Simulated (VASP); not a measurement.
**B2W under changes of volume**

One of the cells (8.191 Å³/atom); the others are scaled copies at fixed shape and fractional positions:

```
W B
1.0
     3.04000    0.00000    0.00000
    -1.52000    2.63272    0.00000
     0.00000    0.00000    3.07020
W B
1 2
Cartesian
  0.0000 0.0000 0.0000
  1.5200 0.8776 1.5351
  0.0000 1.7551 1.5351
```

```yaml
Program: VASP 6.6.1
Functional: PBEsol
Potentials_or_basis: VASP PAW PBE potentials, release 64 (W_sv, B)
Cutoff: 520 eV
k_mesh: 10 × 10 × 9
Occupations: fermi-dirac, width 0.05 eV
Spin: no spin polarisation
```

```csv
volume (Å³/atom),energy over the lowest point (meV/atom),pressure (GPa)
7.548,?,?
7.709,136.75,51.5
7.870,90.55,40.7
8.191,28.17,22.0
8.351,10.21,13.8
8.512,0.00,6.5
```

Task: What does the run at 7.548 Å³/atom give?

Result: Energy over the lowest point 194.34 meV/atom; pressure 63.4 GPa.

Worked out: A Birch-Murnaghan fit of order 3 (a polynomial in V^(-2/3)) to the other rows has its minimum at 8.66 Å³/atom, just outside them, with B0 = V·E''(V) = 356 GPa and B' = 3.7 at fixed shape and positions, which overstates the stiffness. It gives 194.15 meV/atom at 7.548 Å³/atom, against the run's 194.34, and -dE/dV = 63.0 GPa, against 63.4.

Energies are extrapolated to zero smearing.

Caveats: the PAW data sets were made with another functional, which shifts forces and pressure a little (some runs); the cell as given lies far from equilibrium (some runs); the potentials were made for another functional, which shifts forces and pressure (some runs).

Run times: 5 timed runs behind this (PBEsol equation of state; inputs of 3 atoms) took 7.7 to 8.3 s of wall time each (median 7.9 s), on one MPI rank of Intel Xeon 6975P-C (Granite Rapids). Launch command: `mpirun -np 1 vasp_std > vasp.out`. The hosts were shared with other jobs, which can slow a run.
